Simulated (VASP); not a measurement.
# LaTe (Fm-3m) in VASP: further runs

Aim: see how the results for LaTe move with the level of theory and the settings. Levels: BLYP+D3(BJ), PBEsol. Tasks: single point, relaxation of cell and atoms.

Everything below comes from runs of VASP 6.6.1. Logs are shortened: lines on timing, memory, paths and dates and some standing lists are left out, and cuts for length are marked.

**1. The cell of the first run**

It takes space group Fm-3m (No. 225, cubic). The conventional cell has a = 6.416 Å, b = 6.416 Å, c = 6.416 Å, α = 90.00°, β = 90.00°, γ = 90.00°. La (site symmetry m-3m) has 6 Te at 3.21 Å within 4.2 Å. Te (site symmetry m-3m) has 6 La at 3.21 Å within 4.2 Å.

**2. Single point, BLYP+D3(BJ)**

Input file INCAR:

```
  PREC = Accurate
  ENCUT = 520
  EDIFF = 1E-7
  ISMEAR = 0
  SIGMA = 0.1
  LREAL = F
  LASPH = T
  NELM = 100
  ALGO = Normal
  ISIF = 2
  LWAVE = F
  LCHARG = T
  GGA = B5
  ALDAX = 1.0
  AGGAX = 1.0
  AGGAC = 1.0
  ALDAC = 0.0
  IVDW = 12
  VDW_S6 = 1.0
  VDW_S8 = 2.6996
  VDW_A1 = 0.4298
  VDW_A2 = 4.2359
  LELF = T
  LVHAR = T
  NBANDS = 16
```

Input file KPOINTS:

```
regular mesh
0
Gamma
  7 7 7
```

Input file POSCAR:

```
LaTe
1.0
    0.0000000000      3.2079460289      3.2079460289
    3.2079460289      0.0000000000      3.2079460289
    3.2079460289      3.2079460289      0.0000000000
La Te
1 1
Direct
    0.0000000000      0.0000000000      0.0000000000
    0.5000000000      0.5000000000      0.5000000000
```

Potentials or basis: VASP PAW PBE potentials, release 64 (La, Te).

Started as:

```
cat potpaw_PBE.64/La/POTCAR potpaw_PBE.64/Te/POTCAR > POTCAR
mpirun -np 1 vasp_std > vasp.out
```

OUTCAR:

```text
PREC = Accurate
   ENCUT = 520
   EDIFF = 1E-7
   ISMEAR = 0
   LREAL = F
   LASPH = T
   NELM = 100
   ISIF = 2
   GGA = B5
   IVDW = 12
 IVDW          = 12

 ion  position               nearest neighbor table
   1  0.000  0.000  0.000-   2 3.21   2 3.21   2 3.21   2 3.21   2 3.21   2 3.21
   2  0.500  0.500  0.500-   1 3.21   1 3.21   1 3.21   1 3.21   1 3.21   1 3.21

  LATTYP: Found a face centered cubic cell.
 ALAT       =     6.4158920578

  Lattice vectors:

 A1 = (   0.0000000000,   3.2079460289,   3.2079460289)
 A2 = (   3.2079460289,   0.0000000000,   3.2079460289)
 A3 = (   3.2079460289,   3.2079460289,   0.0000000000)

Analysis of symmetry for initial positions (statically):
=====================================================================
 Subroutine PRICEL returns:
 Original cell was already a primitive cell.

 Routine SETGRP: Setting up the symmetry group for a
 face centered cubic supercell.

 Subroutine GETGRP returns: Found 48 space group operations
 (whereof 48 operations were pure point group operations)
 out of a pool of 48 trial point group operations.

The static configuration has the point symmetry O_h .

Analysis of symmetry for dynamics (positions and initial velocities):
=====================================================================
 Subroutine PRICEL returns:
 Original cell was already a primitive cell.

 Routine SETGRP: Setting up the symmetry group for a
 face centered cubic supercell.

 Subroutine GETGRP returns: Found 48 space group operations
 (whereof 48 operations were pure point group operations)
 out of a pool of 48 trial point group operations.

The dynamic configuration has the point symmetry O_h .

 Subroutine INISYM returns: Found 48 space group operations
 (whereof 48 operations are pure point group operations),
 and found     1 'primitive' translations

----------------------------------------------------------------------------------------

                                     Primitive cell

  volume of cell :      66.0254

  direct lattice vectors                    reciprocal lattice vectors
     0.000000000  3.207946029  3.207946029    -0.155862971  0.155862971  0.155862971
     3.207946029  0.000000000  3.207946029     0.155862971 -0.155862971  0.155862971
     3.207946029  3.207946029  0.000000000     0.155862971  0.155862971 -0.155862971

  length of vectors
     4.536720781  4.536720781  4.536720781     0.269962585  0.269962585  0.269962585

  position of ions in fractional coordinates (direct lattice)
     0.000000000  0.000000000  0.000000000
     0.500000000  0.500000000  0.500000000

  ion indices of the primitive-cell ions
   primitive index   ion index
                 1           1
                 2           2

----------------------------------------------------------------------------------------

 KPOINTS: regular mesh

Automatic generation of k-mesh.
 Grid dimensions read from file:
 generate k-points for:    7    7    7

 Generating k-lattice:

  Cartesian coordinates                     Fractional coordinates (reciprocal lattice)
    -0.022266139  0.022266139  0.022266139     0.142857143  0.000000000  0.000000000
     0.022266139 -0.022266139  0.022266139     0.000000000  0.142857143  0.000000000
     0.022266139  0.022266139 -0.022266139     0.000000000  0.000000000  0.142857143

  Length of vectors
     0.038566084  0.038566084  0.038566084

  Shift w.r.t. Gamma in fractional coordinates (k-lattice)
     0.000000000  0.000000000  0.000000000

 Subroutine IBZKPT returns following result:
 ===========================================

 Found     20 irreducible k-points:

 Following reciprocal coordinates:
            Coordinates               Weight
  0.000000  0.000000  0.000000      1.000000
  0.142857  0.000000  0.000000      8.000000
  0.285714  0.000000  0.000000      8.000000
  0.428571  0.000000  0.000000      8.000000
  0.142857  0.142857  0.000000      6.000000
  0.285714  0.142857  0.000000     24.000000
[... 12 lines left out ...]
 -0.428571  0.428571  0.142857     24.000000
 -0.285714  0.428571  0.142857     24.000000
   k-points           NKPTS =     20   k-points in BZ     NKDIM =     20   number of bands    NBANDS=     16
   number of dos      NEDOS =    301   number of ions     NIONS =      2
   total plane-waves  NPLWV =  46656
   dimension x,y,z NGX =    36 NGY =   36 NGZ =   36
   dimension x,y,z NGXF=    72 NGYF=   72 NGZF=   72
   ions per type =               1   1
   NGX,Y,Z   is equivalent  to a cutoff of  13.19, 13.19, 13.19 a.u.
   NGXF,Y,Z  is equivalent  to a cutoff of  26.38, 26.38, 26.38 a.u.
 SYSTEM =  unknown system
   PREC   = accura    normal or accurate (medium, high low for compatibility)
   ISTART =      0    job   : 0-new  1-cont  2-samecut
   ICHARG =      2    charge: 1-file 2-atom 10-const
   ISPIN  =      1    spin polarized calculation?
   LNONCOLLINEAR =      F non collinear calculations
   LSORBIT =      F    spin-orbit coupling
   LASPH  =      T    aspherical Exc in radial PAW
   ENCUT  =  520.0 eV  38.22 Ry    6.18 a.u.   8.44  8.44  8.44*2*pi/ulx,y,z
   NELM   =    100;   NELMIN=  2; NELMDL= -5     # of ELM steps
   EDIFF  = 0.1E-06   stopping-criterion for ELM
   LREAL  =      F    real-space projection
   EDIFFG = 0.1E-05   stopping-criterion for IOM
   NSW    =      0    number of steps for IOM
   IBRION =     -1    ionic relax: 0-MD 1-quasi-New 2-CG
   NFREE  =      0    steps in history (QN), initial steepest desc. (CG)
   ISIF   =      2    stress and relaxation
   ISYM   =      2    0-nonsym 1-usesym 2-fastsym
   POTIM  = 0.5000    time-step for ionic-motion
   TEBEG  =    0.0;   TEEND  =   0.0 temperature during run
   PSTRESS=    0.0 pullay stress
   NELECT =      17.0000    total number of electrons
   NUPDOWN=      -1.0000    fix difference up-down
   EMIN   =  10.00;   EMAX   =-10.00  energy-range for DOS
   EFERMI =   0.00;   METHOD = LEGACY
   ISMEAR =     0;   SIGMA  =   0.10  broadening in eV -4-tet -1-fermi 0-gaus
   EFERMI_NEDOS =   21; number of points for ismear=-14 and -15
   IALGO  =     38    algorithm
   IMIX   =      4    mixing-type and parameters
     AMIX     =   0.40;   BMIX     =  1.00
     AMIX_MAG =   1.60;   BMIX_MAG =  1.00
  volume/ion in A,a.u.               =      33.01       222.78
  Fermi-wavevector in a.u.,A,eV,Ry     =   1.041488  1.968126 14.758190  1.084696
  Thomas-Fermi vector in A             =   2.176110
   LORBIT       =      0    0 simple, 1 ext, 2 COOP (PROOUT), +10 PAW based schemes
   GGA     = B5    functional components
   LHFCALC =     F    Hartree Fock is set to
   AEXX    =    0.0000 exact exchange contribution
   IVDW    =    12    specifies the selected vdW correction
   LEPSILON=     F    determine dielectric tensor
   LRPA    =     F    only Hartree local field effects (RPA)
 non-spin polarized calculation
 Gauss-broadening in eV      SIGMA  =   0.10
  energy-cutoff  :      520.00
  volume of cell :       66.03
 maximum number of plane-waves:      1807
 NGX is ok and might be reduce to    36
   NGX = 17   NGY = 17   NGZ = 17

 number of electron      16.9999999 magnetization

 Free energy of the ion-electron system (eV)
  ---------------------------------------------------
  ext. energy  EPLUGINS =         0.00000000
  ---------------------------------------------------
  free energy    TOTEN  =        -9.62638883 eV

  energy without entropy =       -9.61724653  energy(sigma->0) =       -9.62181768

 E-fermi :   9.0899     XC(G=0):  -8.9631

 val. band max:        9.0546418312   @ k =   0.1429   0.0000   0.0000
 cond. band min:       9.1253623060   @ k =  -0.1429   0.1429   0.0000
 fundamental gap:      0.0707204748
 Fermi energy:         9.0898747335

 k-point     1 :       0.0000    0.0000    0.0000
  band No.  band energies     occupation
      1     -24.4905      2.00000
      2      -8.1469      2.00000
      3      -8.1469      2.00000
      4      -8.1469      2.00000
      5      -3.3973      2.00000
      6       6.6106      2.00000
[... 8 lines left out ...]
     15      10.3377      0.00000
     16      10.3377      0.00000

 k-point     2 :       0.1429    0.0000    0.0000
  band No.  band energies     occupation
      1     -24.4861      2.00000
      2      -8.2501      2.00000
      3      -8.1494      2.00000
      4      -8.1494      2.00000
      5      -3.1935      2.00000
      6       5.8452      2.00000
[... 8 lines left out ...]
     15      10.3402      0.00000
     16      10.3804      0.00000

 k-point     3 :       0.2857    0.0000    0.0000
  band No.  band energies     occupation
      1     -24.4763      2.00000
      2      -8.4617      2.00000
      3      -8.1550      2.00000
      4      -8.1550      2.00000
      5      -2.7320      2.00000
      6       4.6409      2.00000
[... 8 lines left out ...]
     15      10.3458      0.00000
     16      10.5755      0.00000

 k-point     4 :       0.4286    0.0000    0.0000
  band No.  band energies     occupation
      1     -24.4684      2.00000
      2      -8.6152      2.00000
      3      -8.1594      2.00000
      4      -8.1594      2.00000
      5      -2.3459      2.00000
      6       3.8642      2.00000
[... 8 lines left out ...]
     15      10.3504      0.00000
     16      11.0460      0.00000
[... 248 lines left out ...]
 k-point    18 :      -0.4286    0.2857    0.1429
  band No.  band energies     occupation
      1     -24.4632      2.00000
      2      -8.5021      2.00000
      3      -8.2778      2.00000
      4      -8.2050      2.00000
      5      -2.6068      2.00000
      6       4.4347      2.00000
[... 8 lines left out ...]
     15      10.3084      0.00000
     16      10.7414      0.00000

 k-point    19 :      -0.4286    0.4286    0.1429
  band No.  band energies     occupation
      1     -24.4605      2.00000
      2      -8.4281      2.00000
      3      -8.2915      2.00000
      4      -8.2701      2.00000
      5      -2.8517      2.00000
      6       5.0792      2.00000
[... 8 lines left out ...]
     15      10.3216      0.00000
     16      10.6412      0.00000

 k-point    20 :      -0.2857    0.4286    0.1429
  band No.  band energies     occupation
      1     -24.4599      2.00000
      2      -8.3971      2.00000
      3      -8.3647      2.00000
      4      -8.2558      2.00000
      5      -2.7437      2.00000
      6       4.8459      2.00000
[... 8 lines left out ...]
     15      10.2965      0.00000
     16      10.7295      0.00000

------------------------ aborting loop because EDIFF is reached ----------------------------------------

 Edisp (eV)   -2.21017

 E8    (eV) :    -1.7420

  FORCE on cell =-STRESS in cart. coord.  units (eV):
  Direction    XX          YY          ZZ          XY          YZ          ZX
  --------------------------------------------------------------------------------------
  -------------------------------------------------------------------------------------
  Total       0.03529     0.03529     0.03529     0.00000     0.00000     0.00000
  in kB       0.85638     0.85638     0.85638     0.00000     0.00000     0.00000
  external pressure =        0.86 kB  Pullay stress =        0.00 kB

 VOLUME and BASIS-vectors are now :
 -----------------------------------------------------------------------------
  energy-cutoff  :      520.00
  volume of cell :       66.03
      direct lattice vectors                 reciprocal lattice vectors
     0.000000000  3.207946029  3.207946029    -0.155862971  0.155862971  0.155862971
     3.207946029  0.000000000  3.207946029     0.155862971 -0.155862971  0.155862971
     3.207946029  3.207946029  0.000000000     0.155862971  0.155862971 -0.155862971

 POSITION                                       TOTAL-FORCE (eV/Angst)
 -----------------------------------------------------------------------------------
      0.00000      0.00000      0.00000        -0.000000      0.000000     -0.000000
      3.20795      3.20795      3.20795         0.000000     -0.000000      0.000000
 -----------------------------------------------------------------------------------
    total drift:                                0.000000      0.000000      0.000000

  FREE ENERGIE OF THE ION-ELECTRON SYSTEM (eV)
  ---------------------------------------------------
  free  energy   TOTEN  =       -11.8365614801 eV

  energy  without entropy=      -11.8274191798  energy(sigma->0) =      -11.83199033
```

Wall time 2.9 min (1 thread of Intel Xeon 8259CL, shared host); peak memory 0.23 GiB.

Results:

```yaml
Free_energy: -11.8366 eV
Pressure: 0.1 GPa
Band_gap_on_the_k_mesh: zero (an odd number of electrons rules out a gap without spin polarisation)
Dispersion_energy_per_atom: -1.105 eV
```

Caveat: the PAW data sets were made with another functional, which shifts forces and pressure a little; spin-orbit coupling is left out, which moves the levels of the heavy elements.

**3. Relaxation of cell and atoms, PBEsol**

This run uses another cell than the first one, of 33.32 Å³/atom.

Input file INCAR:

```
  ALGO = Normal
  EDIFF = 1E-6
  EDIFFG = -0.01
  ENCUT = 600
  GGA = PS
  IBRION = 2
  ISIF = 3
  ISMEAR = 0
  LASPH = True
  LCHARG = False
  LREAL = False
  LWAVE = False
  NELM = 60
  NSW = 80
  PREC = Accurate
  SIGMA = 0.1
```

Input file KPOINTS:

```
k-points
0
Gamma
  7 7 7
```

Input file POSCAR:

```
LaTe
1.0
    0.0000000000      3.2180000000      3.2180000000
    3.2180000000      0.0000000000      3.2180000000
    3.2180000000      3.2180000000      0.0000000000
La Te
1 1
Direct
    0.0000000000      0.0000000000      0.0000000000
    0.5000000000      0.5000000000      0.5000000000
```

Potentials or basis: VASP PAW PBE potentials, release 64 (La, Te).

Started as:

```
cat potpaw_PBE.64/La/POTCAR potpaw_PBE.64/Te/POTCAR > POTCAR
mpirun -np 1 vasp_std > vasp.out
```

It took 1.8 min on 1 thread of Intel Xeon 8259CL, shared host; peak memory 0.23 GiB.

It converged, with:

```
Free energy                           : -12.0696 eV
Relaxed volume                        : 32.62 Å³/atom
Relaxed cell                          : a = 4.519 Å, b = 4.519 Å, c = 4.519 Å, α = 60.00°, β = 60.00°, γ = 60.00°
Space group after relaxing (to 0.1 Å) : Fm-3m (No. 225)
Energy gained by relaxing             : 2.8 meV/atom
Ionic steps                           : 3
Pressure after relaxing               : 0.0 GPa
Band gap on the k mesh                : zero (an odd number of electrons rules out a gap without spin polarisation)
```

Step by step:
| step | energy change (eV) | largest force (eV/Å) | pressure (GPa) | volume (Å³) |
| --- | --- | --- | --- | --- |
| 1 | 0.0000 | 0.0000 | -1.25 | 66.65 |
| 2 | -0.0020 | 0.0000 | 1.08 | 64.16 |
| 3 | -0.0056 | 0.0000 | 0.00 | 65.25 |

Final structure:
```yaml
crystal:
  lattice:
    - [0.00000, 3.19533, 3.19533]
    - [3.19533, 0.00000, 3.19533]
    - [3.19533, 3.19533, 0.00000]
  atoms:
    - { symbol: La, position: [0.00000, 0.00000, 0.00000] }
    - { symbol: Te, position: [0.50000, 0.50000, 0.50000] }
```

Levels at points of the mesh, in eV from the Fermi level:
```csv
k point,band 5,band 6,band 7,band 8,band 9,band 10,band 11,band 12
"(0.00, 0.00, 0.00)",-12.43,-2.34,-2.34,-2.34,-0.11,-0.11,-0.11,0.59
```

Caveat: the PAW data sets were made with another functional, which shifts forces and pressure a little; spin-orbit coupling is left out, which moves the levels of the heavy elements.
